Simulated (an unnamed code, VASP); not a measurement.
# Cross-check of GeSe between VASP and the unnamed code, part 2 of 2

Wanted: the spread between two codes on one cell, functional and k mesh. Of the first pair: The two relaxations start from unlike cells of this crystal (the structure described is the unnamed code's start), so only their ends are compared.

VASP 6.6.1 and the unnamed code.

So far: The starting structure; VASP: relaxation of cell and atoms, PBEsol, pair 1; the unnamed code: relaxation of cell and atoms, PBEsol, pair 1; Comparison.

**5. The unnamed code: relaxation of cell and atoms, PBEsol, pair 2**

Level of this step: the unnamed code beside VASP: Kohn-Sham DFT, plane waves, PBEsol (unnamed code).

The relaxed volume is the usual yardstick between codes: in a stiff, nearly cubic crystal its relative difference is about their pressure difference at one cell divided by the bulk modulus.

The cell is taken from a series of runs on this material, whose earlier steps may have relaxed, scaled, displaced or heated it; both programs get it as it stands.

Contents of input.yaml:

```yaml
crystal:
  lattice:
    - [-1.9691063918, 1.9691063918, 2.8024644712]
    - [1.9691063918, -1.9691063918, 2.8024644712]
    - [1.9691063918, 1.9691063918, -2.8024644712]
  atoms:
    - { symbol: Ge, position: [0.0172047986, 0.0172047986, 0.0] }
    - { symbol: Se, position: [0.4839502911, 0.4839502911, 0.0] }
kpoints:
  mp_grid: { grid: [10, 10, 10] }
hamiltonian:
  xc: pbesol
  pseudopotentials: { kind: paw, paw: { folder: soft_1 }, xc_functional: pbe }
scf:
  occupations: { method: fixed }
output:
  forces: true
  stress: true
  eigenvalues: true
relax:
  adjacent_minimum: "off"
  f_tol: 0.001
  max_steps: 60
  cell: { stress_tol: 0.01 }
```

Started as:

```sh
$ dft run input.yaml --threads 4 --pin off --max-ram 10240MiB --backend cpu --events-out ev --progress --plain --runs-dir out
```

Numbers of over 12 decimals in the logs are rounded to 6 here.

Output:

```text
[...]
Crystal: 2 atoms, lattice volume = 43.465 Å³
Basis set: ecut = 420 eV, 869 PW (Γ), exchange–correlation on 54×54×54 points (8 copies of the dense FFT grid, shifted against one another)
Bands: 19, of which v1, the nominal top of the filled ones, is band 15 counted from 1 (14 counted from 0)
Symmetry: 8 space group operations
[...]
k-points: 102 of 1000 (time reversal used)
[...]
k-point 101: bands = [... 11 lower, 1.7190, 3.5718, 5.3116, 5.3116, 12.2295, 15.3734, 15.3734, 16.7328]
--- Relaxed structure (3 steps of the walk, 3 accepted, 1 SCFs on fresh bases) ---
[...]
cell:  # Å, volume = 43.4677 Å³
    - [-1.968985, 1.968985, 2.802992]
    - [1.968985, -1.968985, 2.802992]
    - [1.968985, 1.968985, -2.802992]
  atoms:
    - { symbol: Ge, position: [0.017403, 0.017403, 0] }
    - { symbol: Se, position: [0.483752, 0.483752, 0] }
[key lines of the parts left out:]
SCF converged after 5 iterations
Free energy (F): -9678.208035 eV
Fermi energy:    9.370327 eV
P = ⅓ Tr σ = 0.0019 GPa (0.019 kbar)
```

Elapsed: 4.5 s, on 4 threads of Intel Xeon 6975P-C (Granite Rapids), shared host; peak memory 0.5 GiB.

**6. VASP: relaxation of cell and atoms, PBEsol, pair 2**

The same cell, functional and mesh now go to VASP, with its own data sets.

Contents of INCAR:

```
SYSTEM = GeSe
PREC = Accurate
ENCUT = 500
EDIFF = 1E-07
NELM = 120
ISMEAR = 0
SIGMA = 0.01
LREAL = .FALSE.
ALGO = Normal
GGA = PS
NBANDS = 16
LORBIT = 11
LWAVE = .FALSE.
LCHARG = .FALSE.
ISIF = 3
IBRION = 2
NSW = 80
EDIFFG = -0.005
LASPH = .TRUE.
GGA_COMPAT = .FALSE.
NELMIN = 4
EFERMI = MIDGAP
KPAR = 2
```

Contents of POSCAR:

```
GeSe
1.0
   -1.9691060000      1.9691060000      2.8024640000
    1.9691060000     -1.9691060000      2.8024640000
    1.9691060000      1.9691060000     -2.8024640000
Ge Se
1 1
Direct
    0.0172048597      0.0172048597      0.0000000000
    0.4839503737      0.4839503737      0.0000000000
```

Contents of KPOINTS:

```
Automatic mesh
0
Gamma
10 10 10
0 0 0
```

The projector-augmented-wave data sets are Ge_d and Se (PBE family, release 64).

Started as:

```sh
$ mpirun -np 2 vasp_std
```

Output:

```text
[banner, memory and clock lines left out]
running    2 mpi-ranks, on    1 nodes
[...]
[... a notice as in an earlier step ...]

 LDA part: xc-table for (Slater+PW92), standard interpolation
 POSCAR, INCAR and KPOINTS ok, starting setup
[...]
entering main loop
       N       E                     dE             d eps       ncg     rms          rms(c)
DAV:   1     0.116299732852E+03    0.11630E+03   -0.10029E+04  3504   0.263E+03
DAV:   2     0.406141818723E+01   -0.11224E+03   -0.10874E+03  3616   0.496E+02
DAV:   3    -0.903836410399E+01   -0.13100E+02   -0.13061E+02  4000   0.101E+02
DAV:   4    -0.934401854051E+01   -0.30565E+00   -0.30560E+00  3944   0.159E+01
[...]
DAV:  11    -0.927327267647E+01   -0.48510E-06   -0.56045E-06  4528   0.314E-02    0.299E-03
DAV:  12    -0.927327254886E+01    0.12761E-06   -0.48597E-07  4152   0.643E-03    0.777E-04
DAV:  13    -0.927327251116E+01    0.37708E-07   -0.33501E-08  2360   0.224E-03
   1 F= -.92732725E+01 E0= -.92732725E+01  d E =-.927327E+01
[...]
N       E                     dE             d eps       ncg     rms          rms(c)
DAV:   1    -0.927334292882E+01   -0.70380E-04   -0.10374E-03  4168   0.551E-01    0.492E-02
DAV:   2    -0.927329320308E+01    0.49726E-04   -0.82420E-05  4288   0.149E-01    0.242E-02
DAV:   3    -0.927327712214E+01    0.16081E-04   -0.32152E-05  4288   0.858E-02    0.484E-03
DAV:   4    -0.927327584554E+01    0.12766E-05   -0.28939E-06  4280   0.251E-02    0.160E-03
DAV:   5    -0.927327579141E+01    0.54127E-07   -0.11261E-07  2976   0.356E-03
   2 F= -.92732758E+01 E0= -.92732758E+01  d E =-.328025E-05
 trial-energy change:   -0.000003  1 .order   -0.000002   -0.000006    0.000002
 step:   0.8578(harm=  0.7398)  dis= 0.00008  next Energy=    -9.273276 (dE=-0.343E-05)
 reached required accuracy - stopping structural energy minimisation
```

OUTCAR, selected parts (step 6):

```text
  Total       -0.0028575     -0.0028575     -0.0040644      0.0000000      0.0000000      0.0000000
  in kB       -0.1052657     -0.1052657     -0.1497258      0.0000000      0.0000000      0.0000000
  external PRESSURE =      -0.1200858 kB  Pullay stress =       0.0000000 kB

 POSITION                                       TOTAL-FORCE (eV/Angst)
 -----------------------------------------------------------------------------------
      0.00000      0.00000      0.09636        -0.000000      0.000000      0.000048
      1.96947      1.96947     -0.08988         0.000000     -0.000000     -0.000048
 -----------------------------------------------------------------------------------
    total drift:                                0.000001      0.000001     -0.000029

  FREE ENERGIE OF THE ION-ELECTRON SYSTEM (eV)
  ---------------------------------------------------
  free  energy   TOTEN  =        -9.2732757914 eV

  energy  without entropy=       -9.2732757914  energy(sigma->0) =       -9.27327579

[... 1 part as in an earlier step ...]

[... 3 further parts left out ...]
[key lines of the parts left out:]
E-fermi :   5.4270
```

**7. Comparison**

What differs besides the data sets and the points named for the pairs above, as far as they apply: fixed occupations in the unnamed code, narrow Gaussian smearing in VASP; the data sets hold 30 valence electrons in the unnamed code (on its PAW soft_1 files) and 20 in VASP. Total energies have different zeros and are not compared.

Both answers:

```
                                         quantity  unnamed  VASP  difference
                                      volume (Å³)   43.47  43.49     -0.06 %
edge a after relaxation, in the typed setting (Å)   3.951  3.952     -0.02 %
```

**8. VASP: relaxation of cell and atoms, PBEsol, pair 3**

The relaxed volume is the usual yardstick between codes: in a stiff, nearly cubic crystal its relative difference is about their pressure difference at one cell divided by the bulk modulus.

INCAR is that of step 6.

Contents of POSCAR:

```
GeSe
1.0
    0.0000000000      2.8015828997      2.7848346046
    2.7848346046      0.0000000000      2.7848346046
    2.7848346046      2.8015828997      0.0000000000
Ge Se
1 1
Direct
    0.0168458500      0.9831541500      0.0168458500
    0.4843091274      0.5156908726      0.4843091274
```

Contents of KPOINTS:

```
Automatic mesh
0
Gamma
12 12 12
0 0 0
```

Started as:

```sh
$ mpirun -np 2 vasp_std
```

Output:

```text
[... set-up lines as in an earlier step ...]
 entering main loop
       N       E                     dE             d eps       ncg     rms          rms(c)
DAV:   1     0.115281336459E+03    0.11528E+03   -0.10019E+04  5608   0.260E+03
DAV:   2     0.399931778489E+01   -0.11128E+03   -0.10783E+03  5880   0.496E+02
DAV:   3    -0.903526085171E+01   -0.13035E+02   -0.12999E+02  6368   0.101E+02
DAV:   4    -0.934313757331E+01   -0.30788E+00   -0.30784E+00  6416   0.160E+01
[...]
DAV:  11    -0.927228581285E+01   -0.47259E-06   -0.55464E-06  7128   0.314E-02    0.300E-03
DAV:  12    -0.927228568961E+01    0.12324E-06   -0.48188E-07  6736   0.655E-03    0.761E-04
DAV:  13    -0.927228565336E+01    0.36245E-07   -0.32780E-08  3744   0.230E-03
   1 F= -.92722857E+01 E0= -.92722857E+01  d E =-.927229E+01
[...]
N       E                     dE             d eps       ncg     rms          rms(c)
DAV:   1    -0.927233824289E+01   -0.52553E-04   -0.73814E-04  6648   0.468E-01    0.420E-02
DAV:   2    -0.927230106088E+01    0.37182E-04   -0.52117E-05  6800   0.125E-01    0.208E-02
DAV:   3    -0.927228913778E+01    0.11923E-04   -0.22871E-05  6872   0.739E-02    0.415E-03
DAV:   4    -0.927228817604E+01    0.96174E-06   -0.20300E-06  6816   0.219E-02    0.128E-03
DAV:   5    -0.927228815158E+01    0.24460E-07   -0.80728E-08  3624   0.358E-03
   2 F= -.92722882E+01 E0= -.92722882E+01  d E =-.249822E-05
 trial-energy change:   -0.000002  1 .order   -0.000001   -0.000004    0.000003
 step:   0.8309(harm=  0.6276)  dis= 0.00001  next Energy=    -9.272288 (dE=-0.270E-05)
 reached required accuracy - stopping structural energy minimisation
```

From OUTCAR (step 8):

```text
  Total       -0.0041666     -0.0051808     -0.0041666      0.0000000      0.0000000      0.0000000
  in kB       -0.1535413     -0.1909145     -0.1535413      0.0000000      0.0000000      0.0000000
  external PRESSURE =      -0.1659991 kB  Pullay stress =       0.0000000 kB

 POSITION                                       TOTAL-FORCE (eV/Angst)
 -----------------------------------------------------------------------------------
      2.78525      0.09440      2.78525         0.000000      0.001269      0.000000
      2.78525      2.71433      2.78525         0.000000     -0.001269      0.000000
 -----------------------------------------------------------------------------------
    total drift:                               -0.000000      0.000152     -0.000000

  FREE ENERGIE OF THE ION-ELECTRON SYSTEM (eV)
  ---------------------------------------------------
  free  energy   TOTEN  =        -9.2722881516 eV

  energy  without entropy=       -9.2722881516  energy(sigma->0) =       -9.27228815

[... 1 part as in an earlier step ...]

[... 3 further parts left out ...]
[key lines of the parts left out:]
E-fermi :   5.4114
```

**9. The unnamed code: relaxation of cell and atoms, PBEsol, pair 3**

Its own start cell and the same functional and mesh now go to the unnamed code, which takes its cutoff from its data sets.

The two relaxations start from unlike cells of this crystal, so only their ends are compared.

input.yaml, the sections that differ from step 5:

```yaml
crystal:
  lattice:
    - [0.0, 2.7805736889, 2.7805736889]
    - [2.7805736889, 0.0, 2.7805736889]
    - [2.7805736889, 2.7805736889, 0.0]
  atoms:
    - { symbol: Ge, position: [0.0143855206, -0.0143855206, 0.0143855206] }
    - { symbol: Se, position: [0.4867695691, 0.5132304309, 0.4867695691] }
kpoints:
  mp_grid: { grid: [12, 12, 12] }
relax:
  adjacent_minimum: "off"
  f_tol: 0.002
  max_steps: 120
  cell: { stress_tol: 0.03 }
# hamiltonian, scf, output: as in step 5
```

Started as:

```sh
$ dft run input.yaml --threads 4 --pin off --max-ram 10240MiB --backend cpu --events-out ev --progress --plain --runs-dir out
```

Output:

```text
[...]
Crystal: 2 atoms, lattice volume = 42.997 Å³
Basis set: ecut = 420 eV, 869 PW (Γ), exchange–correlation on 54×54×54 points (8 copies of the dense FFT grid, shifted against one another)
Bands: 19, of which v1, the nominal top of the filled ones, is band 15 counted from 1 (14 counted from 0)
Symmetry: 8 space group operations
[...]
k-points: 163 of 1728 (time reversal used)
[...]
k-point 162: bands = [... 11 lower, 1.7280, 3.5637, 5.3124, 5.3124, 12.2299, 15.3739, 15.3739, 16.7347]
--- Relaxed structure (5 steps of the walk, 5 accepted, 1 SCFs on fresh bases) ---
[...]
cell:  # Å, volume = 43.4649 Å³
    - [0, 2.802464, 2.784737]
    - [2.784737, 0, 2.784737]
    - [2.784737, 2.802464, 0.0]
  atoms:
    - { symbol: Ge, position: [0.017205, -0.017205, 0.017205] }
    - { symbol: Se, position: [0.483950, 0.516050, 0.483950] }
[key lines of the parts left out:]
SCF converged after 5 iterations
Free energy (F): -9678.207045 eV
Fermi energy:    9.343435 eV
P = ⅓ Tr σ = -0.0014 GPa (-0.014 kbar)
```

Wall time 9.2 s (4 threads of Intel Xeon 6975P-C (Granite Rapids), shared host); peak memory 0.55 GiB.

**10. Comparison**

What differs besides the data sets and the points named for the pairs above, as far as they apply: the data sets hold 30 valence electrons in the unnamed code (on its PAW soft_1 files) and 20 in VASP. Total energies have different zeros and are not compared.

The two programs side by side:

```
                                         quantity  unnamed  VASP  difference
                                      volume (Å³)   43.46  43.48     -0.03 %
edge a after relaxation, in the typed setting (Å)   3.951  3.951     -0.01 %
edge b after relaxation, in the typed setting (Å)   3.938  3.939     -0.02 %
```

**11. Outcome**

```yaml
difference_in_volume_relaxation_of_cell_and_atoms_pbesol_pair_1: -0.065 %
difference_in_volume_relaxation_of_cell_and_atoms_pbesol_pair_2: -0.057 %
difference_in_volume_relaxation_of_cell_and_atoms_pbesol_pair_3: -0.029 %
```

In words: The difference in volume is -0.065 % (relaxation of cell and atoms, PBEsol, pair 1), within the 1.2 % picked in this series as the mark of a large difference, as far as the stopping tolerances let one tell. The data sets hold unlike numbers of valence electrons (30 in the unnamed code and 20 in VASP), so part of the differences may come from the potentials. 2 further pairs of this series are not shown here. How closely two codes agree says nothing of how well the functional describes the real material.

[Lines on the potential files, build, host, timing and source positions are cut from VASP's logs without a mark.]

[Logs are printed without paths, hosts, clocks, repeated set-up lines and the standing remarks that a program may print on its own settings, such as how far it seeks lower states.]

[Hosts, paths, dates, database ids (printed as entryN), source tags and the programs' standing remarks are cut or masked in the printed files.]

[VASP runs that did not converge can be left out without a line of their own.]
